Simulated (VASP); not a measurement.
# LaBi (Fm-3m) in VASP: further runs, part 2 of 2

VASP 6.6.1.

## (3) Single point, PBEsol

This run uses another cell than the first one, of 36.08 Å³/atom, 1.020 times its volume.

INCAR reads:

```
SYSTEM = LaBi
ALGO = Normal ; EDIFF = 1E-7
ENCUT = 520 ; GGA = PS
ISIF = 2 ; ISMEAR = 1
LASPH = .True. ; LCHARG = .False.
LREAL = .False. ; LWAVE = .False.
NBANDS = 20 ; NELM = 100
PREC = Accurate ; SIGMA = 0.1
```

KPOINTS reads:

```
k-points
0
Gamma
  9 9 9
  0 0 0
```

POSCAR reads:

```
LaBi
1.0
    0.0000000000      3.3042390441      3.3042390441
    3.3042390441      0.0000000000      3.3042390441
    3.3042390441      3.3042390441      0.0000000000
La Bi
1 1
Direct
    0.0000000000      0.0000000000      0.0000000000
    0.5000000000      0.5000000000      0.5000000000
```

Potentials or basis: VASP PAW PBE potentials, release 64 (La, Bi_d).

Launch:

```sh
$ cat potpaw_PBE.64/La/POTCAR potpaw_PBE.64/Bi_d/POTCAR > POTCAR
$ mpirun -np 1 vasp_std > vasp.out
```

OUTCAR:

```text
SYSTEM = LaBi
   EDIFF = 1E-7
   ENCUT = 520
   GGA = PS
   ISIF = 2
   ISMEAR = 1
   LASPH = .True.
   LREAL = .False.
   NELM = 100
   PREC = Accurate

 ion  position               nearest neighbor table
   1  0.000  0.000  0.000-   2 3.30   2 3.30   2 3.30   2 3.30   2 3.30   2 3.30
   2  0.500  0.500  0.500-   1 3.30   1 3.30   1 3.30   1 3.30   1 3.30   1 3.30

  LATTYP: Found a face centered cubic cell.
 ALAT       =     6.6084780882

  Lattice vectors:

 A1 = (   0.0000000000,   3.3042390441,   3.3042390441)
 A2 = (   3.3042390441,   0.0000000000,   3.3042390441)
 A3 = (   3.3042390441,   3.3042390441,   0.0000000000)

Analysis of symmetry for initial positions (statically):
=====================================================================
 Subroutine PRICEL returns:
 Original cell was already a primitive cell.

 Routine SETGRP: Setting up the symmetry group for a
 face centered cubic supercell.

 Subroutine GETGRP returns: Found 48 space group operations
 (whereof 48 operations were pure point group operations)
 out of a pool of 48 trial point group operations.

The static configuration has the point symmetry O_h .

Analysis of symmetry for dynamics (positions and initial velocities):
=====================================================================
 Subroutine PRICEL returns:
 Original cell was already a primitive cell.

 Routine SETGRP: Setting up the symmetry group for a
 face centered cubic supercell.

 Subroutine GETGRP returns: Found 48 space group operations
 (whereof 48 operations were pure point group operations)
 out of a pool of 48 trial point group operations.

The dynamic configuration has the point symmetry O_h .

 Subroutine INISYM returns: Found 48 space group operations
 (whereof 48 operations are pure point group operations),
 and found     1 'primitive' translations

----------------------------------------------------------------------------------------

                                     Primitive cell

  volume of cell :      72.1513

  direct lattice vectors                    reciprocal lattice vectors
     0.000000000  3.304239044  3.304239044    -0.151320771  0.151320771  0.151320771
     3.304239044  0.000000000  3.304239044     0.151320771 -0.151320771  0.151320771
     3.304239044  3.304239044  0.000000000     0.151320771  0.151320771 -0.151320771

  length of vectors
     4.672899669  4.672899669  4.672899669     0.262095264  0.262095264  0.262095264

  position of ions in fractional coordinates (direct lattice)
     0.000000000  0.000000000  0.000000000
     0.500000000  0.500000000  0.500000000

  ion indices of the primitive-cell ions
   primitive index   ion index
                 1           1
                 2           2

----------------------------------------------------------------------------------------

 KPOINTS: k-points

Automatic generation of k-mesh.
 Grid dimensions read from file:
 generate k-points for:    9    9    9

 Generating k-lattice:

  Cartesian coordinates                     Fractional coordinates (reciprocal lattice)
    -0.016813419  0.016813419  0.016813419     0.111111111  0.000000000  0.000000000
     0.016813419 -0.016813419  0.016813419     0.000000000  0.111111111  0.000000000
     0.016813419  0.016813419 -0.016813419     0.000000000  0.000000000  0.111111111

  Length of vectors
     0.029121696  0.029121696  0.029121696

  Shift w.r.t. Gamma in fractional coordinates (k-lattice)
     0.000000000  0.000000000  0.000000000

 Subroutine IBZKPT returns following result:
 ===========================================

 Found     35 irreducible k-points:

 Following reciprocal coordinates:
            Coordinates               Weight
  0.000000  0.000000  0.000000      1.000000
  0.111111  0.000000  0.000000      8.000000
  0.222222  0.000000  0.000000      8.000000
  0.333333  0.000000  0.000000      8.000000
  0.444444  0.000000  0.000000      8.000000
  0.111111  0.111111  0.000000      6.000000
[... 16 lines left out ...]
 -0.333333  0.333333  0.000000     12.000000
  0.444444  0.444444  0.000000      6.000000
 [... further k-points ...]
   k-points           NKPTS =     35   k-points in BZ     NKDIM =     35   number of bands    NBANDS=     20
   number of dos      NEDOS =    301   number of ions     NIONS =      2
   total plane-waves  NPLWV =  46656
   dimension x,y,z NGX =    36 NGY =   36 NGZ =   36
   dimension x,y,z NGXF=    72 NGYF=   72 NGZF=   72
   ions per type =               1   1
   NGX,Y,Z   is equivalent  to a cutoff of  12.81, 12.81, 12.81 a.u.
   NGXF,Y,Z  is equivalent  to a cutoff of  25.62, 25.62, 25.62 a.u.
 SYSTEM =  LaBi
   PREC   = accura    normal or accurate (medium, high low for compatibility)
   ISTART =      0    job   : 0-new  1-cont  2-samecut
   ICHARG =      2    charge: 1-file 2-atom 10-const
   ISPIN  =      1    spin polarized calculation?
   LNONCOLLINEAR =      F non collinear calculations
   LSORBIT =      F    spin-orbit coupling
   LASPH  =      T    aspherical Exc in radial PAW
   ENCUT  =  520.0 eV  38.22 Ry    6.18 a.u.   8.69  8.69  8.69*2*pi/ulx,y,z
   NELM   =    100;   NELMIN=  2; NELMDL= -5     # of ELM steps
   EDIFF  = 0.1E-06   stopping-criterion for ELM
   LREAL  =      F    real-space projection
   EDIFFG = 0.1E-05   stopping-criterion for IOM
   NSW    =      0    number of steps for IOM
   IBRION =     -1    ionic relax: 0-MD 1-quasi-New 2-CG
   NFREE  =      0    steps in history (QN), initial steepest desc. (CG)
   ISIF   =      2    stress and relaxation
   ISYM   =      2    0-nonsym 1-usesym 2-fastsym
   POTIM  = 0.5000    time-step for ionic-motion
   TEBEG  =    0.0;   TEEND  =   0.0 temperature during run
   PSTRESS=    0.0 pullay stress
   NELECT =      26.0000    total number of electrons
   NUPDOWN=      -1.0000    fix difference up-down
   EMIN   =  10.00;   EMAX   =-10.00  energy-range for DOS
   EFERMI =   0.00;   METHOD = LEGACY
   ISMEAR =     1;   SIGMA  =   0.10  broadening in eV -4-tet -1-fermi 0-gaus
   EFERMI_NEDOS =   21; number of points for ismear=-14 and -15
   IALGO  =     38    algorithm
   IMIX   =      4    mixing-type and parameters
     AMIX     =   0.40;   BMIX     =  1.00
     AMIX_MAG =   1.60;   BMIX_MAG =  1.00
  volume/ion in A,a.u.               =      36.08       243.45
  Fermi-wavevector in a.u.,A,eV,Ry     =   1.164978  2.201490 18.465478  1.357174
  Thomas-Fermi vector in A             =   2.301510
   LORBIT       =      0    0 simple, 1 ext, 2 COOP (PROOUT), +10 PAW based schemes
   GGA     = PS    functional components
   LHFCALC =     F    Hartree Fock is set to
   AEXX    =    0.0000 exact exchange contribution
   IVDW    =     0    specifies the selected vdW correction
   LEPSILON=     F    determine dielectric tensor
   LRPA    =     F    only Hartree local field effects (RPA)
 non-spin polarized calculation
 Methfessel and Paxton  Order N= 1 SIGMA  =   0.10
  energy-cutoff  :      520.00
  volume of cell :       72.15
 maximum number of plane-waves:      1964
   NGX = 17   NGY = 17   NGZ = 17

 number of electron      26.0000000 magnetization

 Free energy of the ion-electron system (eV)
  ---------------------------------------------------
  ext. energy  EPLUGINS =         0.00000000
  ---------------------------------------------------
  free energy    TOTEN  =       -11.77165840 eV

  energy without entropy =      -11.77127127  energy(sigma->0) =      -11.77152935

 E-fermi :   6.6042     XC(G=0):  -9.6359

 val. band max:        6.6026978480   @ k =   0.1111   0.1111   0.0000
 cond. band min:       6.6185660679   @ k =   0.3333   0.3333   0.0000
 fundamental gap:      0.0158682199
 Fermi energy:         6.6042207849

 k-point     1 :       0.0000    0.0000    0.0000
  band No.  band energies     occupation
      1     -26.1315      2.00000
      2     -14.9905      2.00000
      3     -14.9905      2.00000
      4     -14.9403      2.00000
      5     -14.9403      2.00000
      6     -14.9403      2.00000
[... 12 lines left out ...]
     19       8.5991     -0.00000
     20       8.7764      0.00000

 k-point     2 :       0.1111    0.0000    0.0000
  band No.  band energies     occupation
      1     -26.1298      2.00000
      2     -14.9925      2.00000
      3     -14.9925      2.00000
      4     -14.9403      2.00000
      5     -14.9397      2.00000
      6     -14.9397      2.00000
[... 498 lines left out ...]
 k-point    24 :       0.4444    0.4444    0.0000
  band No.  band energies     occupation
      1     -26.1149      2.00000
      2     -14.9859      2.00000
      3     -14.9812      2.00000
      4     -14.9439      2.00000
      5     -14.9298      2.00000
      6     -14.9298      2.00000
[... 12 lines left out ...]
     19       8.7364      0.00000
     20       9.1039      0.00000

 [... further k-points ...]
[... 5 lines left out ...]
  --------------------------------------------------------------------------------------
  -------------------------------------------------------------------------------------
  Total       -0.5709178     -0.5709178     -0.5709178     -0.0000000     -0.0000000     -0.0000000
  in kB      -12.6776792    -12.6776792    -12.6776792     -0.0000000     -0.0000000     -0.0000000
  external PRESSURE =     -12.6776792 kB  Pullay stress =       0.0000000 kB

 VOLUME and BASIS-vectors are now :
 -----------------------------------------------------------------------------
  energy-cutoff  :      520.00
  volume of cell :       72.15
      direct lattice vectors                 reciprocal lattice vectors
     0.000000000  3.304239044  3.304239044    -0.151320771  0.151320771  0.151320771
     3.304239044  0.000000000  3.304239044     0.151320771 -0.151320771  0.151320771
     3.304239044  3.304239044  0.000000000     0.151320771  0.151320771 -0.151320771

 POSITION                                       TOTAL-FORCE (eV/Angst)
 -----------------------------------------------------------------------------------
      0.00000      0.00000      0.00000        -0.000000      0.000000      0.000000
      3.30424      3.30424      3.30424         0.000000     -0.000000     -0.000000
 -----------------------------------------------------------------------------------
    total drift:                                0.000000      0.000000      0.000000

  FREE ENERGIE OF THE ION-ELECTRON SYSTEM (eV)
  ---------------------------------------------------
  free  energy   TOTEN  =       -11.7716583956 eV

  energy  without entropy=      -11.7712712677  energy(sigma->0) =      -11.77152935
```

OSZICAR:

```text
N       E                     dE             d eps       ncg     rms          rms(c)
DAV:   1     0.271853053823E+03    0.27185E+03   -0.11325E+04  1416   0.183E+03
DAV:   2     0.223380049835E+02   -0.24952E+03   -0.23873E+03  1660   0.343E+02
DAV:   3    -0.947673566138E+01   -0.31815E+02   -0.30520E+02  1692   0.162E+02
DAV:   4    -0.117394207552E+02   -0.22627E+01   -0.22355E+01  2604   0.393E+01
DAV:   5    -0.118495332307E+02   -0.11011E+00   -0.11001E+00  2108   0.600E+00    0.270E+00
DAV:   6    -0.117910143559E+02    0.58519E-01   -0.14241E-01  2720   0.266E+00    0.152E+00
DAV:   7    -0.117685893654E+02    0.22425E-01   -0.68324E-02  2248   0.243E+00    0.386E-01
DAV:   8    -0.117701516350E+02   -0.15623E-02   -0.49536E-03  2552   0.490E-01    0.213E-01
DAV:   9    -0.117713164588E+02   -0.11648E-02   -0.42942E-03  2088   0.398E-01    0.549E-02
DAV:  10    -0.117715369051E+02   -0.22045E-03   -0.89581E-04  2732   0.137E-01    0.456E-02
DAV:  11    -0.117716277888E+02   -0.90884E-04   -0.24529E-04  2120   0.762E-02    0.224E-02
DAV:  12    -0.117716583888E+02   -0.30600E-04   -0.22165E-04  2496   0.688E-02    0.660E-03
DAV:  13    -0.117716585483E+02   -0.15952E-06   -0.10973E-05  2456   0.160E-02    0.227E-03
DAV:  14    -0.117716584586E+02    0.89758E-07   -0.13244E-06  2564   0.641E-03    0.966E-04
DAV:  15    -0.117716583956E+02    0.62970E-07   -0.60090E-07  1960   0.372E-03
   1 F= -.11771658E+02 E0= -.11771529E+02  d E =-.387128E-03
```

Run time: 62 s. Hardware: 1 thread of Intel Xeon Platinum 8375C at 2.90GHz (Ice Lake), shared host; peak memory 0.24 GiB.

What came out:

* Free energy: -11.7717 eV
* Pressure: -1.3 GPa
* Band gap on the k mesh: zero (band 13 reaches 6.88 eV, above the bottom of band 14 at 6.40 eV)

Levels at points of the mesh, in eV from the Fermi level:
```tsv
k point	band 11	band 12	band 13	band 14	band 15	band 16
(0.00, 0.00, 0.00)	0.27	0.27	0.27	1.21	1.21	1.21
```

Caveat: the PAW data sets were made with another functional, which shifts forces and pressure a little; spin-orbit coupling is left out, which moves the levels of the heavy elements.

## (4) Single point, PBEsol

This run uses another cell than the first one, of 36.78 Å³/atom, 1.040 times its volume.

INCAR reads:

```
SYSTEM = LaBi
  PREC = Accurate
  ENCUT = 520
  EDIFF = 1E-6
  ISMEAR = 1
  SIGMA = 0.1
  LREAL = .False.
  LASPH = .True.
  NELM = 80
  ALGO = Normal
  ISIF = 2
  LWAVE = .False.
  LCHARG = .False.
  GGA = PS
  NBANDS = 20
```

KPOINTS reads:

```
regular mesh
0
Gamma
  9 9 9
  0 0 0
```

POSCAR reads:

```
LaBi
1.0
    0.0000000000      3.3256957430      3.3256957430
    3.3256957430      0.0000000000      3.3256957430
    3.3256957430      3.3256957430      0.0000000000
La Bi
1 1
Direct
    0.0000000000      0.0000000000      0.0000000000
    0.5000000000      0.5000000000      0.5000000000
```

Launch:

```sh
$ cat potpaw_PBE.64/La/POTCAR potpaw_PBE.64/Bi_d/POTCAR > POTCAR
$ mpirun -np 1 vasp_std > vasp.out
```

Wall time 58 s (1 thread of Intel Xeon Platinum 8375C at 2.90GHz (Ice Lake), shared host); peak memory 0.24 GiB.

The run converged. Its results:

```
Free energy            : -11.7569 eV
Pressure               : -2.2 GPa
Band gap on the k mesh : zero (band 13 reaches 6.68 eV, above the bottom of band 14 at 6.25 eV)
```

Levels at points of the mesh, in eV from the Fermi level:
```tsv
k point	band 9	band 10	band 11	band 12	band 13	band 14	band 15	band 16	band 17	band 18
(0.00, 0.00, 0.00)	-16.42	-10.39	0.25	0.25	0.25	1.21	1.21	1.21	1.75	2.00
```

Caveat: the PAW data sets were made with another functional, which shifts forces and pressure a little; spin-orbit coupling is left out, which moves the levels of the heavy elements.

## (5) Single point, PBEsol

This run uses another cell than the first one, of 37.49 Å³/atom, 1.060 times its volume.

INCAR reads:

```
PREC = Accurate ; ENCUT = 520
EDIFF = 1E-6 ; ISMEAR = 1
SIGMA = 0.1 ; LREAL = False
LASPH = True ; NELM = 80
ALGO = Normal ; ISIF = 2
LWAVE = False ; LCHARG = True
GGA = PS ; LELF = True
LVHAR = True ; NBANDS = 20
```

KPOINTS reads:

```
Automatic mesh
0
Gamma
  9 9 9
```

POSCAR reads:

```
LaBi
1.0
    0.0000000000      3.3468790896      3.3468790896
    3.3468790896      0.0000000000      3.3468790896
    3.3468790896      3.3468790896      0.0000000000
La Bi
1 1
Direct
    0.0000000000      0.0000000000      0.0000000000
    0.5000000000      0.5000000000      0.5000000000
```

Launch:

```sh
$ cat potpaw_PBE.64/La/POTCAR potpaw_PBE.64/Bi_d/POTCAR > POTCAR
$ mpirun -np 1 vasp_std > vasp.out
```

Wall time 59 s (1 thread of Intel Xeon Platinum 8375C at 2.90GHz (Ice Lake), shared host); peak memory 0.25 GiB.

Results (log left out):

* Free energy: -11.7347 eV
* Pressure: -2.9 GPa
* Band gap on the k mesh: zero (band 13 reaches 6.49 eV, above the bottom of band 14 at 6.10 eV)

Levels at points of the mesh, in eV from the Fermi level:
```csv
k point,band 11,band 12,band 13,band 14,band 15,band 16
"(0.00, 0.00, 0.00)",0.24,0.24,0.24,1.20,1.20,1.20
```

Caveat: the PAW data sets were made with another functional, which shifts forces and pressure a little; spin-orbit coupling is left out, which moves the levels of the heavy elements.

## (6) The runs side by side

| cell | gap on the mesh (eV) | pressure (GPa) |
| --- | --- | --- |
| a = 4.642 Å, angles 60.0°, 2 atoms | none | -0.3 |
| a = 4.673 Å, angles 60.0°, 2 atoms | none | -1.3 |
| a = 4.703 Å, angles 60.0°, 2 atoms | none | -2.2 |
| a = 4.733 Å, angles 60.0°, 2 atoms | none | -2.9 |

Alike in all rows: task single point; level PBEsol; potentials or basis VASP PAW PBE potentials, release 64 (La, Bi_d); no spin polarisation; k mesh 9 × 9 × 9; cutoff (eV) 520; smearing methfessel-paxton 0.1 eV.

Caveats: the PAW data sets were made with another functional, which shifts forces and pressure a little; spin-orbit coupling is left out, which moves the levels of the heavy elements.

Absolute energies hang on the potentials; compare differences alone.
